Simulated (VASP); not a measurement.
# PdPt: single point with PBE+U

Slab: PdPt, a slab with vacuum.

```
Pt Pd
1.0
     2.76680    0.00000    0.00000
    -1.38340    2.39612    0.00000
     0.00000    0.00000   26.40092
Pt Pd
3 3
Direct
  0.33333 0.66667 0.28408
  0.00000 0.00000 0.45682
  0.66667 0.33333 0.62955
  0.66667 0.33333 0.37045
  0.33333 0.66667 0.54318
  0.00000 0.00000 0.71592
```

```json
{"Program": "VASP 6.6.1", "Task": "single point", "Functional": "PBE", "Potentials or basis": "VASP PAW PBE potentials, release 64 (Pt, Pd)", "Cutoff": "520 eV", "k mesh": "8 × 8 × 1", "Occupations": "fermi-dirac, width 0.05 eV", "Spin": "no spin polarisation", "Hubbard terms": "Pd d U = 6 eV, Pt d U = 6 eV"}
```

```yaml
Largest_force: 0.323 eV/Å
Band_gap_on_the_k_mesh: none (metal or under the smearing width)
```

Forces on the atoms (eV/Å):
```
Pt   0.000  0.000  0.211
Pt   0.000  0.000  0.016
Pt   0.000  0.000 -0.110
Pd   0.000  0.000  0.181
Pd   0.000  0.000  0.025
Pd   0.000  0.000 -0.323
```

Levels at points of the mesh, in eV from the Fermi level:
```tsv
k point	band 25	band 26	band 27	band 28	band 29	band 30	band 31	band 32	band 33	band 34
(0.00, 0.00, 0.00)	-1.85	-1.74	-1.59	-1.59	-1.12	-1.12	-0.72	-0.72	-0.40	-0.40
(0.50, 0.00, 0.00)	-0.21	0.05	0.16	0.30	0.40	0.78	2.57	3.34	3.93	4.68
```

Eigenvalues of the final occupation matrices:
| site | spin | trace | eigenvalues |
| --- | --- | --- | --- |
| site 1 d | 1 | 4.32 | 0.77 0.77 0.90 0.94 0.94 |
| site 1 d | 2 | 4.32 | 0.77 0.77 0.90 0.94 0.94 |
| site 2 d | 1 | 4.32 | 0.80 0.83 0.83 0.93 0.93 |
| site 2 d | 2 | 4.32 | 0.80 0.83 0.83 0.93 0.93 |
| site 3 d | 1 | 4.31 | 0.76 0.84 0.84 0.93 0.93 |
| site 3 d | 2 | 4.31 | 0.76 0.84 0.84 0.93 0.93 |
| site 4 d | 1 | 4.63 | 0.87 0.92 0.92 0.96 0.96 |
| site 4 d | 2 | 4.63 | 0.87 0.92 0.92 0.96 0.96 |
| site 5 d | 1 | 4.64 | 0.90 0.90 0.92 0.96 0.96 |
| site 5 d | 2 | 4.64 | 0.90 0.90 0.92 0.96 0.96 |
| site 6 d | 1 | 4.66 | 0.89 0.89 0.95 0.96 0.96 |
| site 6 d | 2 | 4.66 | 0.89 0.89 0.95 0.96 0.96 |

Wall time 2.2 min on 1 thread of Intel(R) Xeon(R) Platinum 8488C (Sapphire Rapids) (shared host), peak memory 0.35 GiB.

Caveat: U without spin polarisation on a metal has little footing; the U is typed as a test and isn't derived for this compound. The run has no spin-orbit coupling, so splittings on Pt are missing.
